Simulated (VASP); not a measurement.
# Ca3GeN (Pm-3m) in VASP: further runs

The runs below take Ca3GeN through single point, with r2SCAN.

All numbers are computed with VASP 6.6.1; they aren't measurements. Logs are shortened: lines on timing, memory, paths and dates and some standing lists are left out, and cuts for length are marked.

**1. The cell of the first run**

The structure is cubic, space group Pm-3m (No. 221). Conventional cell: a = 4.592 Å, b = 4.592 Å, c = 4.592 Å, α = 90.00°, β = 90.00°, γ = 90.00°. Within 3.0 Å of Ca (site symmetry 4/mmm) lie 2 N at 2.30 Å. Ge (site symmetry m-3m) has 12 Ca at 3.25 Å and 8 N at 3.98 Å within 4.3 Å. N (site symmetry m-3m) has 6 Ca at 2.30 Å within 3.0 Å.

**2. Single point, r2SCAN (19.37 Å³/atom)**

POSCAR

```
Ca3GeN
1.0
    4.5922369038      0.0000000000      0.0000000000
    0.0000000000      4.5922369038      0.0000000000
    0.0000000000      0.0000000000      4.5922369038
Ca Ge N
3 1 1
Direct
    0.0000000000      0.5000000000      0.5000000000
    0.5000000000      0.0000000000      0.5000000000
    0.5000000000      0.5000000000      0.0000000000
    0.0000000000      0.0000000000      0.0000000000
    0.5000000000      0.5000000000      0.5000000000
```

INCAR.step1

```
PREC = Accurate
ENCUT = 520
ISMEAR = 0
SIGMA = 0.1
LREAL = False
LASPH = True
NELM = 100
NBANDS = 32
GGA = PE
ALGO = Normal
EDIFF = 1E-4
LWAVE = True
LCHARG = False
```

INCAR.step2

```
PREC = Accurate
ENCUT = 520
EDIFF = 1E-7
ISMEAR = 0
SIGMA = 0.1
LREAL = False
LASPH = True
NELM = 100
ALGO = Normal
ISIF = 2
LWAVE = False
LCHARG = True
METAGGA = R2SCAN
LMIXTAU = True
LELF = True
LVHAR = True
NBANDS = 32
ISTART = 1
```

KPOINTS

```
Automatic mesh
0
Gamma
  8 8 8
```

Potentials or basis: VASP PAW PBE potentials, release 64 (Ca_sv, Ge_d, N).

Run with:

```sh
$ cat potpaw_PBE.64/Ca_sv/POTCAR potpaw_PBE.64/Ge_d/POTCAR potpaw_PBE.64/N/POTCAR > POTCAR
$ cp INCAR.step1 INCAR
$ mpirun -np 1 vasp_std > vasp.out
$ cp INCAR.step2 INCAR
$ mpirun -np 1 vasp_std > vasp.out
```

OUTCAR:

```text
PREC = Accurate
   ENCUT = 520
   EDIFF = 1E-7
   ISMEAR = 0
   LREAL = False
   LASPH = True
   NELM = 100
   ISIF = 2
   METAGGA = R2SCAN
   ISTART = 1

 ion  position               nearest neighbor table
   1  0.000  0.500  0.500-   5 2.30   5 2.30
   2  0.500  0.000  0.500-   5 2.30   5 2.30
   3  0.500  0.500  0.000-   5 2.30   5 2.30
   4  0.000  0.000  0.000-
   5  0.500  0.500  0.500-   1 2.30   2 2.30   3 2.30   3 2.30   2 2.30   1 2.30

  LATTYP: Found a simple cubic cell.
 ALAT       =     4.5922369038

  Lattice vectors:

 A1 = (   4.5922369038,   0.0000000000,   0.0000000000)
 A2 = (   0.0000000000,   4.5922369038,   0.0000000000)
 A3 = (   0.0000000000,   0.0000000000,   4.5922369038)

Analysis of symmetry for initial positions (statically):
=====================================================================
 Subroutine PRICEL returns:
 Original cell was already a primitive cell.

 Routine SETGRP: Setting up the symmetry group for a
 simple cubic supercell.

 Subroutine GETGRP returns: Found 48 space group operations
 (whereof 48 operations were pure point group operations)
 out of a pool of 48 trial point group operations.

The static configuration has the point symmetry O_h .

Analysis of symmetry for dynamics (positions and initial velocities):
=====================================================================
 Subroutine PRICEL returns:
 Original cell was already a primitive cell.

 Routine SETGRP: Setting up the symmetry group for a
 simple cubic supercell.

 Subroutine GETGRP returns: Found 48 space group operations
 (whereof 48 operations were pure point group operations)
 out of a pool of 48 trial point group operations.

The dynamic configuration has the point symmetry O_h .

 Subroutine INISYM returns: Found 48 space group operations
 (whereof 48 operations are pure point group operations),
 and found     1 'primitive' translations

----------------------------------------------------------------------------------------

                                     Primitive cell

  volume of cell :      96.8440

  direct lattice vectors                    reciprocal lattice vectors
     4.592236904  0.000000000  0.000000000     0.217758801  0.000000000  0.000000000
     0.000000000  4.592236904  0.000000000     0.000000000  0.217758801  0.000000000
     0.000000000  0.000000000  4.592236904     0.000000000  0.000000000  0.217758801

  length of vectors
     4.592236904  4.592236904  4.592236904     0.217758801  0.217758801  0.217758801

  position of ions in fractional coordinates (direct lattice)
     0.000000000  0.500000000  0.500000000
     0.500000000  0.000000000  0.500000000
     0.500000000  0.500000000  0.000000000
     0.000000000  0.000000000  0.000000000
     0.500000000  0.500000000  0.500000000

  ion indices of the primitive-cell ions
   primitive index   ion index
                 1           1
                 2           2
                 3           3
                 4           4
                 5           5

----------------------------------------------------------------------------------------

 KPOINTS: Automatic mesh

Automatic generation of k-mesh.
 Grid dimensions read from file:
 generate k-points for:    8    8    8

 Generating k-lattice:

  Cartesian coordinates                     Fractional coordinates (reciprocal lattice)
     0.027219850  0.000000000  0.000000000     0.125000000  0.000000000  0.000000000
     0.000000000  0.027219850  0.000000000     0.000000000  0.125000000  0.000000000
     0.000000000  0.000000000  0.027219850     0.000000000  0.000000000  0.125000000

  Length of vectors
     0.027219850  0.027219850  0.027219850

  Shift w.r.t. Gamma in fractional coordinates (k-lattice)
     0.000000000  0.000000000  0.000000000

 Subroutine IBZKPT returns following result:
 ===========================================

 Found     35 irreducible k-points:

 Following reciprocal coordinates:
            Coordinates               Weight
  0.000000  0.000000  0.000000      1.000000
  0.125000  0.000000  0.000000      6.000000
  0.250000  0.000000  0.000000      6.000000
  0.375000  0.000000  0.000000      6.000000
  0.500000  0.000000  0.000000      3.000000
  0.125000  0.125000  0.000000     12.000000
[... 16 lines left out ...]
  0.375000  0.375000  0.125000     24.000000
  0.500000  0.375000  0.125000     24.000000
 [... further k-points ...]
   k-points           NKPTS =     35   k-points in BZ     NKDIM =     35   number of bands    NBANDS=     32
   number of dos      NEDOS =    301   number of ions     NIONS =      5
   total plane-waves  NPLWV =  46656
   dimension x,y,z NGX =    36 NGY =   36 NGZ =   36
   dimension x,y,z NGXF=    72 NGYF=   72 NGZF=   72
   ions per type =               3   1   1
   NGX,Y,Z   is equivalent  to a cutoff of  13.03, 13.03, 13.03 a.u.
   NGXF,Y,Z  is equivalent  to a cutoff of  26.07, 26.07, 26.07 a.u.
 SYSTEM =  unknown system
   PREC   = accura    normal or accurate (medium, high low for compatibility)
   ISTART =      1    job   : 0-new  1-cont  2-samecut
   ICHARG =      0    charge: 1-file 2-atom 10-const
   ISPIN  =      1    spin polarized calculation?
   LNONCOLLINEAR =      F non collinear calculations
   LSORBIT =      F    spin-orbit coupling
   LASPH  =      T    aspherical Exc in radial PAW
   ENCUT  =  520.0 eV  38.22 Ry    6.18 a.u.   8.54  8.54  8.54*2*pi/ulx,y,z
   NELM   =    100;   NELMIN=  2; NELMDL=  0     # of ELM steps
   EDIFF  = 0.1E-06   stopping-criterion for ELM
   LREAL  =      F    real-space projection
   EDIFFG = 0.1E-05   stopping-criterion for IOM
   NSW    =      0    number of steps for IOM
   IBRION =     -1    ionic relax: 0-MD 1-quasi-New 2-CG
   NFREE  =      0    steps in history (QN), initial steepest desc. (CG)
   ISIF   =      2    stress and relaxation
   ISYM   =      2    0-nonsym 1-usesym 2-fastsym
   POTIM  = 0.5000    time-step for ionic-motion
   TEBEG  =    0.0;   TEEND  =   0.0 temperature during run
   PSTRESS=    0.0 pullay stress
   NELECT =      49.0000    total number of electrons
   NUPDOWN=      -1.0000    fix difference up-down
   EMIN   =  10.00;   EMAX   =-10.00  energy-range for DOS
   EFERMI =   0.00;   METHOD = LEGACY
   ISMEAR =     0;   SIGMA  =   0.10  broadening in eV -4-tet -1-fermi 0-gaus
   EFERMI_NEDOS =   21; number of points for ismear=-14 and -15
   IALGO  =     38    algorithm
   IMIX   =      4    mixing-type and parameters
     AMIX     =   0.40;   BMIX     =  1.00
     AMIX_MAG =   1.60;   BMIX_MAG =  1.00
  volume/ion in A,a.u.               =      19.37       130.71
  Fermi-wavevector in a.u.,A,eV,Ry     =   1.304515  2.465177 23.153859  1.701761
  Thomas-Fermi vector in A             =   2.435446
   LORBIT       =      0    0 simple, 1 ext, 2 COOP (PROOUT), +10 PAW based schemes
   METAGGA = R2SCAN    functional components
   LHFCALC =     F    Hartree Fock is set to
   AEXX    =    0.0000 exact exchange contribution
   IVDW    =     0    specifies the selected vdW correction
   LEPSILON=     F    determine dielectric tensor
   LRPA    =     F    only Hartree local field effects (RPA)
 non-spin polarized calculation
 Gauss-broadening in eV      SIGMA  =   0.10
  energy-cutoff  :      520.00
  volume of cell :       96.84
 maximum number of plane-waves:      2625
 NGX is ok and might be reduce to    36
   NGX = 17   NGY = 17   NGZ = 17

 number of electron      48.9999994 magnetization

 Free energy of the ion-electron system (eV)
  ---------------------------------------------------
  ext. energy  EPLUGINS =         0.00000000
  ---------------------------------------------------
  free energy    TOTEN  =       -48.00705706 eV

  energy without entropy =      -47.98990461  energy(sigma->0) =      -47.99848083

 E-fermi :   3.7122     XC(G=0): -10.7297

 val. band max:        3.6918801423   @ k =   0.3750   0.2500   0.0000
 cond. band min:       3.7147243051   @ k =   0.5000   0.1250   0.0000
 fundamental gap:      0.0228441629
 Fermi energy:         3.7121825745

 k-point     1 :       0.0000    0.0000    0.0000
  band No.  band energies     occupation
      1     -37.2999      2.00000
      2     -37.1430      2.00000
      3     -37.1430      2.00000
      4     -19.7873      2.00000
      5     -19.7873      2.00000
      6     -19.7873      2.00000
[... 24 lines left out ...]
     31       7.8162      0.00000
     32       9.5998      0.00000

 k-point     2 :       0.1250    0.0000    0.0000
  band No.  band energies     occupation
      1     -37.2945      2.00000
      2     -37.1481      2.00000
      3     -37.1429      2.00000
      4     -19.7878      2.00000
      5     -19.7878      2.00000
      6     -19.7873      2.00000
[... 24 lines left out ...]
     31       8.3196      0.00000
     32       9.4473      0.00000

 k-point     3 :       0.2500    0.0000    0.0000
  band No.  band energies     occupation
      1     -37.2797      2.00000
      2     -37.1626      2.00000
      3     -37.1427      2.00000
      4     -19.7890      2.00000
      5     -19.7890      2.00000
      6     -19.7872      2.00000
[... 24 lines left out ...]
     31       9.0636      0.00000
     32       9.0714      0.00000

 k-point     4 :       0.3750    0.0000    0.0000
  band No.  band energies     occupation
      1     -37.2597      2.00000
      2     -37.1822      2.00000
      3     -37.1425      2.00000
      4     -19.7902      2.00000
      5     -19.7902      2.00000
      6     -19.7872      2.00000
[... 24 lines left out ...]
     31       8.6486      0.00000
     32       8.9376      0.00000

 k-point     5 :       0.5000    0.0000    0.0000
  band No.  band energies     occupation
      1     -37.2474      2.00000
      2     -37.1943      2.00000
      3     -37.1424      2.00000
      4     -19.7907      2.00000
      5     -19.7907      2.00000
      6     -19.7872      2.00000
[... 584 lines left out ...]
     31       9.0194      0.00000
     32       9.6194      0.00000

 k-point    22 :       0.5000    0.2500    0.1250
  band No.  band energies     occupation
      1     -37.2286      2.00000
      2     -37.1938      2.00000
      3     -37.1600      2.00000
      4     -19.7901      2.00000
      5     -19.7892      2.00000
      6     -19.7889      2.00000
[... 24 lines left out ...]
     31       9.0018      0.00000
     32       9.7229      0.00000

 k-point    23 :       0.3750    0.3750    0.1250
  band No.  band energies     occupation
      1     -37.2244      2.00000
      2     -37.1861      2.00000
      3     -37.1714      2.00000
      4     -19.7897      2.00000
      5     -19.7896      2.00000
      6     -19.7886      2.00000
[... 24 lines left out ...]
     31       9.2392      0.00000
     32       9.5713      0.00000

 k-point    24 :       0.5000    0.3750    0.1250
  band No.  band energies     occupation
      1     -37.2126      2.00000
      2     -37.1935      2.00000
      3     -37.1754      2.00000
      4     -19.7900      2.00000
      5     -19.7896      2.00000
      6     -19.7883      2.00000
[... 24 lines left out ...]
     31       9.2681      0.00000
     32       9.4623      0.00000

 [... further k-points ...]
[... 5 lines left out ...]
  --------------------------------------------------------------------------------------
  -------------------------------------------------------------------------------------
  Total        6.4528092      6.4528092      6.4528092     -0.0000000      0.0000000      0.0000000
  in kB      106.7545887    106.7545887    106.7545887     -0.0000000      0.0000000      0.0000000
  external PRESSURE =     106.7545887 kB  Pullay stress =       0.0000000 kB

 VOLUME and BASIS-vectors are now :
 -----------------------------------------------------------------------------
  energy-cutoff  :      520.00
  volume of cell :       96.84
      direct lattice vectors                 reciprocal lattice vectors
     4.592236904  0.000000000  0.000000000     0.217758801  0.000000000  0.000000000
     0.000000000  4.592236904  0.000000000     0.000000000  0.217758801  0.000000000
     0.000000000  0.000000000  4.592236904     0.000000000  0.000000000  0.217758801

 POSITION                                       TOTAL-FORCE (eV/Angst)
 -----------------------------------------------------------------------------------
      0.00000      2.29612      2.29612         0.000000      0.000000      0.000000
      2.29612      0.00000      2.29612         0.000000      0.000000      0.000000
      2.29612      2.29612      0.00000         0.000000      0.000000      0.000000
      0.00000      0.00000      0.00000         0.000000      0.000000      0.000000
      2.29612      2.29612      2.29612         0.000000      0.000000      0.000000
 -----------------------------------------------------------------------------------
    total drift:                                0.000000      0.000000      0.000000

  FREE ENERGIE OF THE ION-ELECTRON SYSTEM (eV)
  ---------------------------------------------------
  free  energy   TOTEN  =       -48.0070570591 eV

  energy  without entropy=      -47.9899046052  energy(sigma->0) =      -47.99848083
```

It took 4.8 min on 1 thread of AMD EPYC 9R45 (Zen 5), shared host; peak memory 0.25 GiB.

What came out:

```yaml
Free_energy: -48.0071 eV
Pressure: 10.7 GPa
Band_gap_on_the_k_mesh: zero (an odd number of electrons rules out a gap without spin polarisation)
```

Levels at points of the mesh, in eV from the Fermi level:
| k point | band 22 | band 23 | band 24 | band 25 | band 26 | band 27 | band 28 | band 29 |
| --- | --- | --- | --- | --- | --- | --- | --- | --- |
| (0.00, 0.00, 0.00) | -0.51 | 1.28 | 1.28 | 1.28 | 1.48 | 1.48 | 2.58 | 2.58 |
| (0.50, 0.00, 0.00) | -0.62 | -0.62 | 0.04 | 0.04 | 2.72 | 3.24 | 4.40 | 4.54 |
| (0.50, 0.50, 0.00) | -0.93 | -0.90 | -0.90 | -0.21 | 4.11 | 4.24 | 4.24 | 4.56 |
| (0.50, 0.50, 0.50) | -2.59 | -0.66 | -0.66 | -0.66 | 3.50 | 3.50 | 3.50 | 4.92 |

Caveat: the cell stands under pressure; the PAW data sets were made with another functional, which shifts forces and pressure a little.

**3. Single point, r2SCAN (20.03 Å³/atom)**

This run uses another cell than the first one, of 20.03 Å³/atom.

POSCAR: that of step 2 with these lines changed.

```diff
@@ -2,5 +2,5 @@
 1.0
-    4.5922369038      0.0000000000      0.0000000000
-    0.0000000000      4.5922369038      0.0000000000
-    0.0000000000      0.0000000000      4.5922369038
+    4.6438393904      0.0000000000      0.0000000000
+    0.0000000000      4.6438393904      0.0000000000
+    0.0000000000      0.0000000000      4.6438393904
 Ca Ge N
```

INCAR.step1

```
PREC = Accurate ; ENCUT = 520
ISMEAR = 0 ; SIGMA = 0.1
LREAL = False ; LASPH = True
NELM = 80 ; NBANDS = 32
GGA = PE ; ALGO = Normal
EDIFF = 1E-4 ; LWAVE = True
LCHARG = False
```

INCAR.step2

```
PREC = Accurate ; ENCUT = 520
EDIFF = 1E-7 ; ISMEAR = 0
SIGMA = 0.1 ; LREAL = False
LASPH = True ; NELM = 80
ALGO = Normal ; ISIF = 2
LWAVE = False ; LCHARG = False
METAGGA = R2SCAN ; LMIXTAU = True
NBANDS = 32 ; ISTART = 1
```

KPOINTS is that of step 2.

Potentials or basis: VASP PAW PBE potentials, release 64 (Ca_sv, Ge_d, N).

Run with:

```sh
$ cat potpaw_PBE.64/Ca_sv/POTCAR potpaw_PBE.64/Ge_d/POTCAR potpaw_PBE.64/N/POTCAR > POTCAR
$ cp INCAR.step1 INCAR
$ mpirun -np 1 vasp_std > vasp.out
$ cp INCAR.step2 INCAR
$ mpirun -np 1 vasp_std > vasp.out
```

It took 4.6 min on 1 thread of AMD EPYC 9R45 (Zen 5), shared host; peak memory 0.25 GiB.

It converged, with:

```yaml
Free_energy: -48.1953 eV
Pressure: 7.5 GPa
Band_gap_on_the_k_mesh: zero (an odd number of electrons rules out a gap without spin polarisation)
```

Levels at points of the mesh, in eV from the Fermi level:
```csv
k point,band 21,band 22,band 23,band 24,band 25,band 26,band 27,band 28,band 29,band 30
"(0.00, 0.00, 0.00)",-0.58,-0.58,1.22,1.22,1.22,1.48,1.48,2.58,2.58,2.58
"(0.50, 0.00, 0.00)",-1.82,-0.66,-0.66,0.04,0.04,2.68,3.22,4.21,4.46,4.64
"(0.50, 0.50, 0.00)",-2.64,-0.96,-0.87,-0.87,-0.18,3.97,4.15,4.15,4.48,4.48
"(0.50, 0.50, 0.50)",-2.53,-2.53,-0.69,-0.69,-0.69,3.43,3.43,3.43,4.84,4.84
```

Caveat: the cell stands under pressure; the PAW data sets were made with another functional, which shifts forces and pressure a little.

The gap in the log of VASP goes by the Fermi energy; the results here count the filled bands.